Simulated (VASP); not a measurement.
# Zn3Ag (P-6m2) in VASP: notebook

Zn3Ag is run at these levels: PBEsol; tasks: single point.

Program: VASP 6.6.1. These are calculated values, not measurements. Logs are shortened: lines on timing, memory, paths and dates and some standing lists are left out, and cuts for length are marked.

**1. The cell of the first run**

The structure is hexagonal, space group P-6m2 (No. 187). Conventional cell: a = 2.847 Å, b = 2.847 Å, c = 8.558 Å, α = 90.00°, β = 90.00°, γ = 120.00°. Within 3.5 Å of Zn (site symmetry -6m2) lie 12 Zn at 2.65 to 2.85 Å. Within 3.5 Å of Zn (site symmetry 3m) lie 9 Zn at 2.65 to 2.85 Å and 3 Ag at 2.74 Å. Ag (site symmetry -6m2) has 6 Zn at 2.74 Å and 6 Ag at 2.85 Å within 3.6 Å.

**2. Single point, PBEsol**

Contents of INCAR:

```
SYSTEM = Zn3Ag
PREC     = Accurate       ! precision mode
ENCUT    = 520            ! plane-wave cutoff, eV
EDIFF    = 1E-7           ! SCF threshold, eV
ISMEAR   = -1             ! smearing method
SIGMA    = 0.05           ! smearing width, eV
LREAL    = .False.        ! projectors in reciprocal space
LASPH    = .True.         ! aspherical terms in the spheres
NELM     = 80             ! most SCF steps
ALGO     = Normal         ! electronic algorithm
ISIF     = 2              ! what is computed and relaxed
LWAVE    = .False.        ! write WAVECAR
LCHARG   = .True.         ! write CHGCAR
GGA      = PS             ! functional
LELF     = .True.         ! ELF
LVHAR    = .True.       
NBANDS   = 32             ! bands
```

Contents of KPOINTS:

```
Automatic mesh
0
Gamma
  9 9 3
  0 0 0
```

Contents of POSCAR:

```
Zn3Ag
1.0
    2.8470090000      0.0000000000      0.0000000000
   -1.4235050000      2.4655820000      0.0000000000
    0.0000000000      0.0000000000      8.5584120000
Zn Ag
3 1
Direct
    0.6666666667      0.3333333333      0.5000000000
    0.3333333333      0.6666666667      0.2567960000
    0.3333333333      0.6666666667      0.7432040000
    0.6666666667      0.3333333333      0.0000000000
```

Potentials or basis: VASP PAW PBE potentials, release 64 (Zn, Ag).

Launch:

```sh
> cat potpaw_PBE.64/Zn/POTCAR potpaw_PBE.64/Ag/POTCAR > POTCAR
> mpirun -np 1 vasp_std > vasp.out
```

OUTCAR:

```text
SYSTEM = Zn3Ag
   PREC = Accurate
   ENCUT = 520
   EDIFF = 1E-7
   ISMEAR = -1
   LREAL = .False.
   LASPH = .True.
   NELM = 80
   ISIF = 2
   GGA = PS

 ion  position               nearest neighbor table
   1  0.667  0.333  0.500-   2 2.65   3 2.65   2 2.65   3 2.65   2 2.65   3 2.65
   2  0.333  0.667  0.257-   1 2.65   1 2.65   1 2.65   4 2.74   4 2.74   4 2.74
   3  0.333  0.667  0.743-   1 2.65   1 2.65   1 2.65   4 2.74   4 2.74   4 2.74
   4  0.667  0.333  0.000-   2 2.74   3 2.74   2 2.74   3 2.74   2 2.74   3 2.74

  LATTYP: Found a hexagonal cell.
 ALAT       =     2.8470090000
 C/A-ratio  =     3.0061064085

  Lattice vectors:

 A1 = (   2.8470090000,   0.0000000000,   0.0000000000)
 A2 = (  -1.4235050000,   2.4655820000,   0.0000000000)
 A3 = (   0.0000000000,   0.0000000000,   8.5584120000)

Analysis of symmetry for initial positions (statically):
=====================================================================
 Subroutine PRICEL returns:
 Original cell was already a primitive cell.

 Routine SETGRP: Setting up the symmetry group for a
 hexagonal supercell.

 Subroutine GETGRP returns: Found 12 space group operations
 (whereof 12 operations were pure point group operations)
 out of a pool of 24 trial point group operations.

The static configuration has the point symmetry D_3h.

Analysis of symmetry for dynamics (positions and initial velocities):
=====================================================================
 Subroutine PRICEL returns:
 Original cell was already a primitive cell.

 Routine SETGRP: Setting up the symmetry group for a
 hexagonal supercell.

 Subroutine GETGRP returns: Found 12 space group operations
 (whereof 12 operations were pure point group operations)
 out of a pool of 24 trial point group operations.

The dynamic configuration has the point symmetry D_3h.

 Subroutine INISYM returns: Found 12 space group operations
 (whereof 12 operations are pure point group operations),
 and found     1 'primitive' translations

----------------------------------------------------------------------------------------

                                     Primitive cell

  volume of cell :      60.0761

  direct lattice vectors                    reciprocal lattice vectors
[... 85 lines left out ...]
   LNONCOLLINEAR =      F non collinear calculations
   LSORBIT =      F    spin-orbit coupling
   LASPH  =      T    aspherical Exc in radial PAW
   ENCUT  =  520.0 eV  38.22 Ry    6.18 a.u.   5.29  5.29 15.91*2*pi/ulx,y,z
   NELM   =     80;   NELMIN=  2; NELMDL= -5     # of ELM steps
   EDIFF  = 0.1E-06   stopping-criterion for ELM
   LREAL  =      F    real-space projection
   EDIFFG = 0.1E-05   stopping-criterion for IOM
   NSW    =      0    number of steps for IOM
   IBRION =     -1    ionic relax: 0-MD 1-quasi-New 2-CG
   NFREE  =      0    steps in history (QN), initial steepest desc. (CG)
   ISIF   =      2    stress and relaxation
   ISYM   =      2    0-nonsym 1-usesym 2-fastsym
   POTIM  = 0.5000    time-step for ionic-motion
   TEBEG  =    0.0;   TEEND  =   0.0 temperature during run
   PSTRESS=    0.0 pullay stress
   NELECT =      47.0000    total number of electrons
   NUPDOWN=      -1.0000    fix difference up-down
   EMIN   =  10.00;   EMAX   =-10.00  energy-range for DOS
   EFERMI =   0.00;   METHOD = LEGACY
   ISMEAR =    -1;   SIGMA  =   0.05  broadening in eV -4-tet -1-fermi 0-gaus
   EFERMI_NEDOS =   21; number of points for ismear=-14 and -15
   IALGO  =     38    algorithm
   IMIX   =      4    mixing-type and parameters
     AMIX     =   0.40;   BMIX     =  1.00
     AMIX_MAG =   1.60;   BMIX_MAG =  1.00
  volume/ion in A,a.u.               =      15.02       101.35
  Fermi-wavevector in a.u.,A,eV,Ry     =   1.508483  2.850619 30.960324  2.275520
  Thomas-Fermi vector in A             =   2.618931
   LORBIT       =      0    0 simple, 1 ext, 2 COOP (PROOUT), +10 PAW based schemes
   GGA     = PS    functional components
   LHFCALC =     F    Hartree Fock is set to
   AEXX    =    0.0000 exact exchange contribution
   IVDW    =     0    specifies the selected vdW correction
   LEPSILON=     F    determine dielectric tensor
   LRPA    =     F    only Hartree local field effects (RPA)
 non-spin polarized calculation
  energy-cutoff  :      520.00
  volume of cell :       60.08
 maximum number of plane-waves:      1632
 NGX is ok and might be reduce to    24
   NGX = 11   NGY = 11   NGZ = 31

 number of electron      47.0000027 magnetization

 Free energy of the ion-electron system (eV)
  ---------------------------------------------------
  ext. energy  EPLUGINS =         0.00000000
  ---------------------------------------------------
  free energy    TOTEN  =        -8.22861258 eV

  energy without entropy =       -8.22263227  energy(sigma->0) =       -8.22562243

 E-fermi :   4.7421     XC(G=0): -12.1351

 val. band max:        4.6818085680   @ k =   0.3333  -0.0000   0.3333
 cond. band min:       4.8230533178   @ k =   0.3333   0.2222   0.0000
 fundamental gap:      0.1412447498
 Fermi energy:         4.7420561238

 k-point     1 :       0.0000    0.0000    0.0000
  band No.  band energies     occupation
      1      -5.4804      2.00000
      2      -3.7464      2.00000
      3      -3.5846      2.00000
      4      -3.0319      2.00000
      5      -2.8636      2.00000
      6      -2.8636      2.00000
[... 829 lines left out ...]
     31      10.6401      0.00000
     32      11.2634      0.00000

------------------------ aborting loop because EDIFF is reached ----------------------------------------

  FORCE on cell =-STRESS in cart. coord.  units (eV):
  Direction    XX          YY          ZZ          XY          YZ          ZX
  --------------------------------------------------------------------------------------
  -------------------------------------------------------------------------------------
  Total       -0.8539833     -0.8539832     -0.3035418      0.0000002      0.0000000      0.0000000
  in kB      -22.7750050    -22.7750028     -8.0951996      0.0000046      0.0000000      0.0000000
  external PRESSURE =     -17.8817358 kB  Pullay stress =       0.0000000 kB

 VOLUME and BASIS-vectors are now :
 -----------------------------------------------------------------------------
  energy-cutoff  :      520.00
  volume of cell :       60.08
      direct lattice vectors                 reciprocal lattice vectors
     2.847009000  0.000000000  0.000000000     0.351245816  0.202791948  0.000000000
    -1.423505000  2.465582000  0.000000000     0.000000000  0.405583753  0.000000000
     0.000000000  0.000000000  8.558412000     0.000000000  0.000000000  0.116844106

 POSITION                                       TOTAL-FORCE (eV/Angst)
 -----------------------------------------------------------------------------------
      1.42350      0.82186      4.27921        -0.000000      0.000000      0.000000
     -0.00000      1.64372      2.19777         0.000000      0.000000     -0.000841
     -0.00000      1.64372      6.36065        -0.000000      0.000000      0.000841
      1.42350      0.82186      0.00000         0.000000     -0.000000      0.000000
 -----------------------------------------------------------------------------------
    total drift:                                0.000002     -0.000000     -0.000000

  FREE ENERGIE OF THE ION-ELECTRON SYSTEM (eV)
  ---------------------------------------------------
  free  energy   TOTEN  =        -8.2286125833 eV

  energy  without entropy=       -8.2226322741  energy(sigma->0) =       -8.22562243
```

OSZICAR:

```text
N       E                     dE             d eps       ncg     rms          rms(c)
DAV:   1     0.323065403670E+03    0.32307E+03   -0.22396E+04  1536   0.220E+03
DAV:   2     0.119750853260E+02   -0.31109E+03   -0.29112E+03  1536   0.417E+02
DAV:   3    -0.885676352941E+01   -0.20832E+02   -0.20641E+02  1744   0.117E+02
DAV:   4    -0.911781694725E+01   -0.26105E+00   -0.26093E+00  1720   0.135E+01
DAV:   5    -0.911997804239E+01   -0.21611E-02   -0.21610E-02  1784   0.104E+00    0.840E+00
DAV:   6    -0.828335955726E+01    0.83662E+00   -0.32550E+00  1784   0.245E+01    0.565E+00
DAV:   7    -0.824540931093E+01    0.37950E-01   -0.12715E-01  1760   0.461E+00    0.297E+00
DAV:   8    -0.822945484510E+01    0.15954E-01   -0.27488E-02  1696   0.319E+00    0.339E-01
DAV:   9    -0.822864555338E+01    0.80929E-03   -0.39985E-03  1848   0.251E+00    0.919E-02
DAV:  10    -0.822860570927E+01    0.39844E-04   -0.10139E-03  1856   0.485E-01    0.388E-02
DAV:  11    -0.822861180520E+01   -0.60959E-05   -0.13584E-04  1728   0.115E-01    0.149E-02
DAV:  12    -0.822861271028E+01   -0.90509E-06   -0.74279E-06  1680   0.238E-02    0.486E-03
DAV:  13    -0.822861266764E+01    0.42646E-07   -0.10942E-06  1944   0.272E-02    0.195E-03
DAV:  14    -0.822861258332E+01    0.84317E-07   -0.26434E-07  1360   0.107E-02
   1 F= -.82286126E+01 E0= -.82256224E+01  d E =-.598031E-02
```

stdout:

```text
POSCAR found type information on POSCAR ZnAg
 POSCAR found :  2 types and       4 ions
 scaLAPACK will be used
 -----------------------------------------------------------------------------
|                                                                             |
|                                                                             |
|     You enforced a specific xc type in the INCAR file but a different       |
|     I HOPE YOU KNOW WHAT YOU ARE DOING!                                     |
|                                                                             |
 -----------------------------------------------------------------------------

 LDA part: xc-table for (Slater+PW92), standard interpolation
 POSCAR, INCAR and KPOINTS ok, starting setup
 FFT: planning ... GRIDC
 FFT: planning ... GRID_SOFT
 FFT: planning ... GRID
 WAVECAR not read
 entering main loop
```

It took 20 s on 1 thread of Intel Xeon 6975P-C (Granite Rapids), shared host; peak memory 0.2 GiB.

Results:

* Free energy: -8.2286 eV
* Pressure: -1.8 GPa

Stress tensor (GPa, compression positive):
```
-2.28  0.00  0.00
 0.00 -2.28  0.00
 0.00  0.00 -0.81
```

Caveat: the PAW data sets were made with another functional, which shifts forces and pressure a little.

**3. Single point, PBEsol**

Contents of INCAR:

```
PREC = Accurate ; ENCUT = 520
EDIFF = 1E-6 ; ISMEAR = -1
SIGMA = 0.05 ; LREAL = False
LASPH = True ; NELM = 80
ALGO = Normal ; ISIF = 2
LWAVE = False ; LCHARG = False
GGA = PS ; NBANDS = 32
```

Contents of KPOINTS:

```
Automatic mesh
0
Gamma
  9 9 3
```

POSCAR is that of step 2.

Potentials or basis: VASP PAW PBE potentials, release 64 (Zn, Ag).

Launch:

```sh
> cat potpaw_PBE.64/Zn/POTCAR potpaw_PBE.64/Ag/POTCAR > POTCAR
> mpirun -np 1 vasp_std > vasp.out
```

It took 18 s on 1 thread of Intel Xeon 6975P-C (Granite Rapids), shared host; peak memory 0.19 GiB.

It converged, with:

```
Free energy : -8.2286 eV
Pressure    : -1.9 GPa
```

Stress tensor (GPa, compression positive):
```
-2.35  0.00  0.00
 0.00 -2.35  0.00
 0.00  0.00 -0.88
```

Levels at points of the mesh, in eV from the Fermi level:
```tsv
k point	band 20	band 21	band 22	band 23	band 24	band 25	band 26	band 27	band 28	band 29
(0.00, 0.00, 0.00)	-5.12	-5.12	-4.12	-4.12	-1.81	1.28	10.13	10.94	13.92	13.92
```

Caveat: the PAW data sets were made with another functional, which shifts forces and pressure a little.
